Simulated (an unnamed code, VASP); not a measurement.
# ZnSe (Stilleite) in two plane-wave programs

Aim: how closely do two programs agree when they are given the same cell, functional and k mesh? The cell is taken from a series of runs on this material, whose earlier steps may have relaxed, scaled, displaced or heated it; both programs get it as it stands.

Program: the unnamed code. Level of theory: plane waves, with VASP 6.6.1 beside it; LDA. Results are calculated unless marked as measured.

### 1. The structure

The structure is orthorhombic, space group Imm2 (No. 44). The conventional cell has a = 3.937 Å, b = 3.976 Å, c = 5.533 Å, α = 90.00°, β = 90.00°, γ = 90.00°. Zn has 4 Se at 2.41 to 2.42 Å nearest. Nearest to Se lie 4 Zn at 2.41 to 2.42 Å. Farther neighbours and most contacts between anions are not listed.

### 2. The unnamed code: zone-centre phonons, LDA

The unnamed code runs on its PAW soft_1 files.

Second derivatives magnify differences that forces hide, and they need a tight electronic threshold.

File input.yaml:

```yaml
crystal:
  lattice:
    - [0.0137499155, 2.7977622644, 2.7663305925]
    - [2.7977622644, 0.0137499155, 2.7663305925]
    - [2.8115121799, 2.8115121799, 1.0e-10]
  atoms:
    - { symbol: Zn, position: [-0.0008767156, -0.0008767156, 0.0008767156] }
    - { symbol: Se, position: [0.7508767156, 0.7508767156, 0.7491232844] }
kpoints:
  mp_grid: { grid: [12, 12, 12] }
hamiltonian:
  xc: lda
  pseudopotentials: { kind: paw, paw: { folder: soft_1 }, xc_functional: pbe }
scf:
  occupations: { method: fixed }
output:
  eigenvalues: true
phonons:
  method: dfpt
```

Command:

```
$ dft run input.yaml --threads 4 --pin off --max-ram 10240MiB --backend cpu --events-out ev --progress --plain --runs-dir out
```

Numbers of over 12 decimals in the logs are rounded to 6 here.

Log:

```text
zone centre: on kpoints.mp_grid the ground state, and the responses unless they are solved on pairs of k-points, stand on 476 of the mesh's 1728 k-points, reduced under 2 symmetry operations, with k and −k counted as one. Each operation leaves every solved displacement unchanged or reverses it
Engine: dft, aarch64-unknown-linux-gnu
Pseudopotentials: kind: paw
Pseudopotential: Zn, paw, valence charge 12, recommended cutoff 420 eV (normal), soft_1/Zn.paw
Pseudopotential: Se, paw, valence charge 16, recommended cutoff 420 eV (normal), soft_1/Se.paw
Functional definition: SPW92
  exchange = slater_x
  correlation = pw_c
Crystal: 2 atoms, lattice volume = 43.306 Å³
Basis set: ecut = 420 eV, 869 PW (Γ), exchange–correlation on 54×54×54 points (8 copies of the dense FFT grid, shifted against one another)
Bands: 18, of which v1, the nominal top of the filled ones, is band 14 counted from 1 (13 counted from 0)
Symmetry: 4 space group operations
k-points: 476 of 1728 (irreducible under 2 space group operations, time reversal used)
Non-local potential: Zn, projectors of the file, l = 0: 2, l = 1: 2, l = 2: 3, l = 3: 1
Non-local potential: Se, projectors of the file, l = 0: 2, l = 1: 2, l = 2: 3, l = 3: 1
PAW form: soft (Blöchl's): semilocal exchange-correlation on the pseudo side does not see the compensation charge
PAW frozen core: Zn, regenerated for the run's functional, and the local potential with it (the file was generated under x = pbe(κ = 0.804, μ = 0.219515), c = pbe(β = 0.066725))
PAW frozen core: Se, regenerated for the run's functional, and the local potential with it (the file was generated under x = pbe(κ = 0.804, μ = 0.219515), c = pbe(β = 0.066725))
PAW one-centre angular grid: Zn, 590 points (default); XC on 64 Gauss nodes
PAW one-centre angular grid: Se, 590 points (default); XC on 64 Gauss nodes
Initial density: superposition of atomic densities (chi_scale 0.1, normalization cell, long waves kept (reshape's long-wave potential 0.00 eV rms))
Initial wavefunctions: pseudopotential atomic-orbital guess
Functional: x = slater, c = lda
SCF iter   1: F=—  HF=-8631.206087 eV  |F-HF|=—  |Δ(HF+E_count)|=         —  Δρ=5.96e-2  dr2=9.85e-1  ethr=3.10e-3  ⟨swp⟩=4.3  Hψ=41032  notcnv=0  defer=768
preconditioner: auto → none  [insulator: Δε(μ)=1.185 eV  Ē_g=13.003 eV  n_scr=14 (ndim 8)  ℏωp=23.9 eV  f_vac=0.036  ε∞_Penn≈4.4]
SCF iter   2: F=—  HF=-8630.953843 eV  |F-HF|=—  |Δ(HF+E_count)|=   2.52e-1  Δρ=2.68e-2  dr2=1.92e-1  ethr=3.10e-3  ⟨swp⟩=3.0  Hψ=18876  notcnv=0  defer=888
SCF iter   3: F=—  HF=-8630.868102 eV  |F-HF|=—  |Δ(HF+E_count)|=   8.57e-2  Δρ=1.17e-2  dr2=3.11e-2  ethr=6.85e-4  ⟨swp⟩=2.0  Hψ=17124  notcnv=0  defer=916
SCF iter   4: F=—  HF=-8630.860012 eV  |F-HF|=—  |Δ(HF+E_count)|=   8.09e-3  Δρ=2.76e-3  dr2=1.80e-3  ethr=1.11e-4  ⟨swp⟩=2.3  Hψ=17249  notcnv=0  defer=947
SCF iter   5: F=—  HF=-8630.860310 eV  |F-HF|=—  |Δ(HF+E_count)|=   2.98e-4  Δρ=1.00e-3  dr2=2.99e-4  ethr=6.42e-6  ⟨swp⟩=2.1  Hψ=13914  notcnv=0  defer=951
SCF iter   6: F=—  HF=-8630.860361 eV  |F-HF|=—  |Δ(HF+E_count)|=   5.04e-5  Δρ=6.27e-5  dr2=1.18e-6  ethr=1.07e-6  ⟨swp⟩=2.0  Hψ=16184  notcnv=0  defer=951
SCF iter   7: F=—  HF=-8630.860359 eV  |F-HF|=—  |Δ(HF+E_count)|=   1.77e-6  Δρ=2.20e-5  dr2=2.16e-7  ethr=4.21e-9  ⟨swp⟩=2.0  Hψ=15252  notcnv=0  defer=119
SCF iter   8: F=—  HF=-8630.860359 eV  |F-HF|=—  |Δ(HF+E_count)|=   8.96e-8  Δρ=8.05e-6  dr2=1.42e-8  ethr=7.72e-10  ⟨swp⟩=2.0  Hψ=15029  notcnv=0  defer=120
SCF iter   9: F=—  HF=-8630.860359 eV  |F-HF|=—  |Δ(HF+E_count)|=   3.27e-9  Δρ=7.51e-7  dr2=1.55e-10  ethr=5.07e-11  ⟨swp⟩=2.3  Hψ=12473  notcnv=0  defer=118
SCF iter  10: F=-8630.860359 eV  HF=-8630.860359 eV  |F-HF|=1.09e-11  |Δ(HF+E_count)|=  6.18e-11  Δρ=1.37e-7  dr2=7.92e-12  ethr=1.00e-12  ⟨swp⟩=8.3  Hψ=54390  notcnv=0
SCF 1 converged in 10 iterations: F = -8630.860359 eV  dr2 = 7.92e-12
  greatest PAW one-centre occupation: 1.000 electrons in one spin orbital (limit 2), on the Se atom at site 1 (counted from 0), in its partial waves of l = 2
DFPT response loops at Γ: preconditioner auto → none (the input reference at scf.mixing.eps_inf says where Resta's filter doesn't serve); β = 0.50; Broyden in place of MSR1
SCF converged after 10 iterations
Free energy (F): -8630.860359 eV
Harris-Foulkes:  -8630.860359 eV  (|F-HF|=1.09e-11)
Internal energy: -8630.860359 eV  (E = F + TS)
E sigma→0 (E₀):  -8630.860359 eV
Fermi energy:    6.930141 eV
--- Per-component energies (eV) ---
  E_band       = -385.752254
  E_kinetic    = 260.561159
  E_local      = -4774.284749  (includes V_loc(G=0)·N_el)
  E_nonlocal   = 471.766049
  E_hartree    = 2208.010883
  E_xc         = -163.082768
  E_vxc        = -142.945193  (∫ρ·V_xc dr)
  E_paw        = -3871.116946  (= ΣΔE_a)
  E_vpaw       = -616.870668  (= ΣTr[D̂ρ^β])
  E_aug_tail   = -0.000627  (compensation charges beyond the density's cutoff)
  E_ewald      = -2766.487863
  E_core_change = 3.774503  (= ΣΔE_core)
  E_smearing   = -0.000000  (= −TS)
  E_closure    = -0.000000  (closes the sum)
  Σ components = -8630.860359   (vs F -8630.860359, Δ=0.00e0)
--- Band table (eV; the first three rows and the last of 476) ---
  k-point 0: bands = [... 10 lower, 0.4610, 6.8590, 6.9181, 6.9301, 8.1320, 12.5435, 12.6008, 12.6645]
  k-point 1: bands = [... 10 lower, 0.4599, 6.0762, 6.8316, 6.8382, 8.7822, 12.5011, 12.7160, 12.7909]
  k-point 2: bands = [... 10 lower, 0.4581, 4.8460, 6.6353, 6.6377, 9.4403, 12.6685, 13.0299, 13.0744]
  k-point 475: bands = [... 10 lower, 0.6667, 1.9011, 4.4213, 4.5287, 9.5588, 10.1598, 17.8341, 18.3127]
--- Phonons (Γ-DFPT): 4 representative perturbations + reference, on 476 of 1728 k-points (Σ response iterations 13) ---
  k mesh reduced under 2 symmetry operations, with k and −k counted as one. Each operation leaves every solved displacement unchanged or reverses it
  ASR residual: 1.222e-4 → 0.000e0 eV/Å²; symmetrization residual: 9.501e-6 eV/Å²
  ASR residual per site (eV/Å²): 1.22e-4 4.97e-5
  Γ frequencies (cm⁻¹): 0.00 0.00 0.00 215.69 215.73 217.54
  non-analytic LO–TO correction: not included (Born effective charges unavailable; polar crystals: no LO–TO splitting at Γ)
```

Wall time 60 s (4 threads of Arm Neoverse V1, shared host); peak memory 1.3 GiB.

### 3. VASP: zone-centre phonons, LDA

The same cell, functional (in two slightly different forms) and mesh now go to VASP, with its own data sets.

Lines of VASP's logs that name or quote its potential files are left out.

File INCAR:

```
SYSTEM = ZnSe
PREC = Accurate
ENCUT = 500
EDIFF = 1E-08
NELM = 120
ISMEAR = 0
SIGMA = 0.01
LREAL = .FALSE.
ALGO = Normal
GGA = CA
NBANDS = 15
LORBIT = 11
LWAVE = .FALSE.
LCHARG = .FALSE.
ISIF = 2
IBRION = 8
LASPH = .TRUE.
GGA_COMPAT = .FALSE.
EFERMI = MIDGAP
KPAR = 2
```

File POSCAR:

```
ZnSe
1.0
    0.0137499155      2.7977622644      2.7663305925
    2.7977622644      0.0137499155      2.7663305925
    2.8115121799      2.8115121799      0.0000000001
Zn Se
1 1
Direct
    0.9991232844      0.9991232844      0.0008767156
    0.7508767156      0.7508767156      0.7491232844
```

File KPOINTS:

```
Automatic mesh
0
Gamma
12 12 12
0 0 0
```

The projector-augmented-wave data sets are Zn and Se (LDA family, release 64).

Command:

```
$ mpirun -np 2 vasp_std
```

Log:

```text
[banner, memory and clock lines left out]
running    2 mpi-ranks, on    1 nodes
 distrk:  each k-point on    1 cores,    2 groups
 distr:  one band on    1 cores,    1 groups

 POSCAR found type information on POSCAR ZnSe
 POSCAR found :  2 types and       2 ions
 LDA part: xc-table for (Slater(with rela. corr.)+CA(PZ))
 , standard interpolation
 POSCAR, INCAR and KPOINTS ok, starting setup
 FFT: planning ... GRIDC
 FFT: planning ... GRID_SOFT
 FFT: planning ... GRID
 WAVECAR not read
 entering main loop
       N       E                     dE             d eps       ncg     rms          rms(c)
DAV:   1     0.849284891529E+02    0.84928E+02   -0.87695E+03  8432   0.136E+03
DAV:   2    -0.220276229693E+01   -0.87131E+02   -0.82357E+02  9219   0.258E+02
DAV:   3    -0.763658185757E+01   -0.54338E+01   -0.54100E+01 10297   0.641E+01
DAV:   4    -0.768307111285E+01   -0.46489E-01   -0.46482E-01 10003   0.629E+00
DAV:   5    -0.768330705195E+01   -0.23594E-03   -0.23594E-03 10724   0.413E-01    0.525E+00
DAV:   6    -0.740300795901E+01    0.28030E+00   -0.59327E-01 12087   0.273E+01    0.397E+00
DAV:   7    -0.737686547092E+01    0.26142E-01   -0.16415E-01  9961   0.411E+00    0.164E+00
DAV:   8    -0.737245189630E+01    0.44136E-02   -0.35680E-03 12625   0.833E-01    0.425E-01
DAV:   9    -0.737189296315E+01    0.55893E-03   -0.95339E-04 10101   0.262E-01    0.588E-02
DAV:  10    -0.737191042830E+01   -0.17465E-04   -0.11705E-04 10412   0.117E-01    0.185E-02
DAV:  11    -0.737190334195E+01    0.70863E-05   -0.15469E-05 12817   0.645E-02    0.449E-03
DAV:  12    -0.737190338374E+01   -0.41792E-07   -0.25392E-06 10024   0.119E-02    0.119E-03
DAV:  13    -0.737190340713E+01   -0.23391E-07   -0.91277E-08 10549   0.265E-03    0.483E-04
DAV:  14    -0.737190340800E+01   -0.87016E-09   -0.85498E-10  6146   0.488E-04
   1 F= -.73719034E+01 E0= -.73719034E+01  d E =0.000000E+00
 Linear response reoptimize wavefunctions to high precision
DAV:   1    -0.737190340719E+01    0.81604E-09   -0.13497E-09  7805   0.711E-04
DAV:   2    -0.737190340722E+01   -0.36380E-10   -0.42675E-10  5124   0.151E-04
 Linear response DOF=           4
 Linear response progress:
  Degree of freedom:   1/  4
       N       E                     dE             d eps       ncg     rms          rms(c)
RMM:   1    -0.212920021655E+00   -0.21292E+00   -0.89294E-03 36407   0.206E+00
RMM:   2    -0.211107961680E+00    0.18121E-02   -0.25184E-03 41570   0.387E-01    0.894E-02
RMM:   3    -0.210869653200E+00    0.23831E-03   -0.37251E-05 47343   0.484E-02    0.537E-02
RMM:   4    -0.210578880356E+00    0.29077E-03   -0.16964E-05 49025   0.283E-02    0.273E-03
RMM:   5    -0.210596392885E+00   -0.17513E-04   -0.64657E-07 50529   0.531E-03    0.763E-04
RMM:   6    -0.210594863699E+00    0.15292E-05   -0.58152E-08 51272   0.101E-03    0.330E-04
RMM:   7    -0.210594624963E+00    0.23874E-06   -0.11031E-08 51063   0.310E-04    0.337E-05
RMM:   8    -0.210594299475E+00    0.32549E-06   -0.21360E-09 50707   0.105E-04    0.112E-05
RMM:   9    -0.210594305376E+00   -0.59014E-08   -0.47888E-10 52215   0.398E-05    0.386E-06
 first order change of Fermi-energy  -0.13685E-04
 force on displaced ion       1 direction 1 :  -6.243   0.043  -0.000
 Linear response progress:
  Degree of freedom:   2/  4
       N       E                     dE             d eps       ncg     rms          rms(c)
RMM:   1    -0.212765861970E+00   -0.21277E+00   -0.78147E-03 11769   0.206E+00
RMM:   2    -0.211053322225E+00    0.17125E-02   -0.24367E-03 13348   0.380E-01    0.887E-02
RMM:   3    -0.210812881750E+00    0.24044E-03   -0.36913E-05 15132   0.478E-02    0.533E-02
RMM:   4    -0.210520879819E+00    0.29200E-03   -0.17377E-05 15559   0.288E-02    0.279E-03
RMM:   5    -0.210538313507E+00   -0.17434E-04   -0.63271E-07 16113   0.546E-03    0.797E-04
RMM:   6    -0.210536964648E+00    0.13489E-05   -0.17174E-08 16363   0.111E-03    0.326E-04
RMM:   7    -0.210536460599E+00    0.50405E-06    0.14203E-08 15389   0.294E-04    0.692E-05
RMM:   8    -0.210536240644E+00    0.21996E-06    0.64858E-09 15596   0.114E-04    0.115E-05
RMM:   9    -0.210536255120E+00   -0.14476E-07    0.36441E-09 16105   0.434E-05    0.566E-06
RMM:  10    -0.210536255852E+00   -0.73153E-09    0.21401E-09 15209   0.197E-05    0.190E-06
 first order change of Fermi-energy   0.15983E-01
 force on displaced ion       1 direction 3 :  -0.000  -0.000  -6.174
 Linear response progress:
  Degree of freedom:   3/  4
       N       E                     dE             d eps       ncg     rms          rms(c)
RMM:   1    -0.825708418263E-01   -0.82571E-01    0.10520E-01 63342   0.176E+00
RMM:   2    -0.819520118062E-01    0.61883E-03   -0.32406E-03 41011   0.508E-01    0.121E-01
RMM:   3    -0.821217332161E-01   -0.16972E-03   -0.18123E-04 45921   0.104E-01    0.664E-02
RMM:   4    -0.824131324393E-01   -0.29140E-03   -0.44028E-05 46484   0.456E-02    0.822E-03
RMM:   5    -0.824190374347E-01   -0.59050E-05   -0.18430E-06 46967   0.893E-03    0.394E-03
RMM:   6    -0.824100957392E-01    0.89417E-05   -0.77527E-08 46690   0.234E-03    0.170E-03
RMM:   7    -0.824058925316E-01    0.42032E-05   -0.42333E-08 47684   0.898E-04    0.324E-04
RMM:   8    -0.824078797063E-01   -0.19872E-05    0.17016E-08 48412   0.295E-04    0.447E-05
RMM:   9    -0.824080420793E-01   -0.16237E-06    0.13424E-08 49065   0.953E-05    0.121E-05
RMM:  10    -0.824079449826E-01    0.97097E-07    0.17648E-08 48991   0.259E-05    0.404E-06
RMM:  11    -0.824079575635E-01   -0.12581E-07    0.17988E-08 43015   0.118E-05    0.204E-06
RMM:  12    -0.824079620721E-01   -0.45087E-08    0.17642E-08 27168   0.724E-06    0.246E-07
 first order change of Fermi-energy   0.90191E-04
 force on displaced ion       2 direction 1 :  -6.309   0.049  -0.001
 Linear response progress:
  Degree of freedom:   4/  4
       N       E                     dE             d eps       ncg     rms          rms(c)
RMM:   1    -0.824753650234E-01   -0.82475E-01    0.10438E-01 20113   0.176E+00
RMM:   2    -0.818929102733E-01    0.58245E-03   -0.31994E-03 13344   0.501E-01    0.120E-01
RMM:   3    -0.820601375131E-01   -0.16723E-03   -0.17267E-04 14728   0.103E-01    0.659E-02
RMM:   4    -0.823480317309E-01   -0.28789E-03   -0.42445E-05 14909   0.445E-02    0.808E-03
RMM:   5    -0.823548338006E-01   -0.68021E-05   -0.21471E-06 15043   0.855E-03    0.390E-03
RMM:   6    -0.823457822649E-01    0.90515E-05   -0.16443E-07 14915   0.222E-03    0.159E-03
RMM:   7    -0.823418128244E-01    0.39694E-05   -0.24476E-08 15019   0.841E-04    0.295E-04
RMM:   8    -0.823437230712E-01   -0.19102E-05   -0.13532E-09 15460   0.275E-04    0.395E-05
RMM:   9    -0.823438662227E-01   -0.14315E-06   -0.52031E-09 15602   0.888E-05    0.119E-05
RMM:  10    -0.823437632826E-01    0.10294E-06    0.18809E-09 15584   0.263E-05    0.427E-06
RMM:  11    -0.823437771852E-01   -0.13903E-07   -0.38882E-10 13993   0.131E-05    0.196E-06
RMM:  12    -0.823437832995E-01   -0.61143E-08    0.15094E-09  9219   0.879E-06    0.239E-07
 first order change of Fermi-energy  -0.15413E-01
 force on displaced ion       2 direction 3 :  -0.000  -0.000  -6.254
 Linear response finished
```

(Part 1 of 2 ends here.)

[Lines on the potential files, build, host, timing and source positions are cut from VASP's logs without a mark.]

[Logs are printed without paths, hosts, clocks, repeated set-up lines and the standing remarks that a program may print on its own settings, such as how far it seeks lower states.]

[Hosts, paths, dates, database ids (printed as entryN), source tags and the programs' standing remarks are cut or masked in the printed files.]

[VASP runs that did not converge can be left out without a line of their own.]
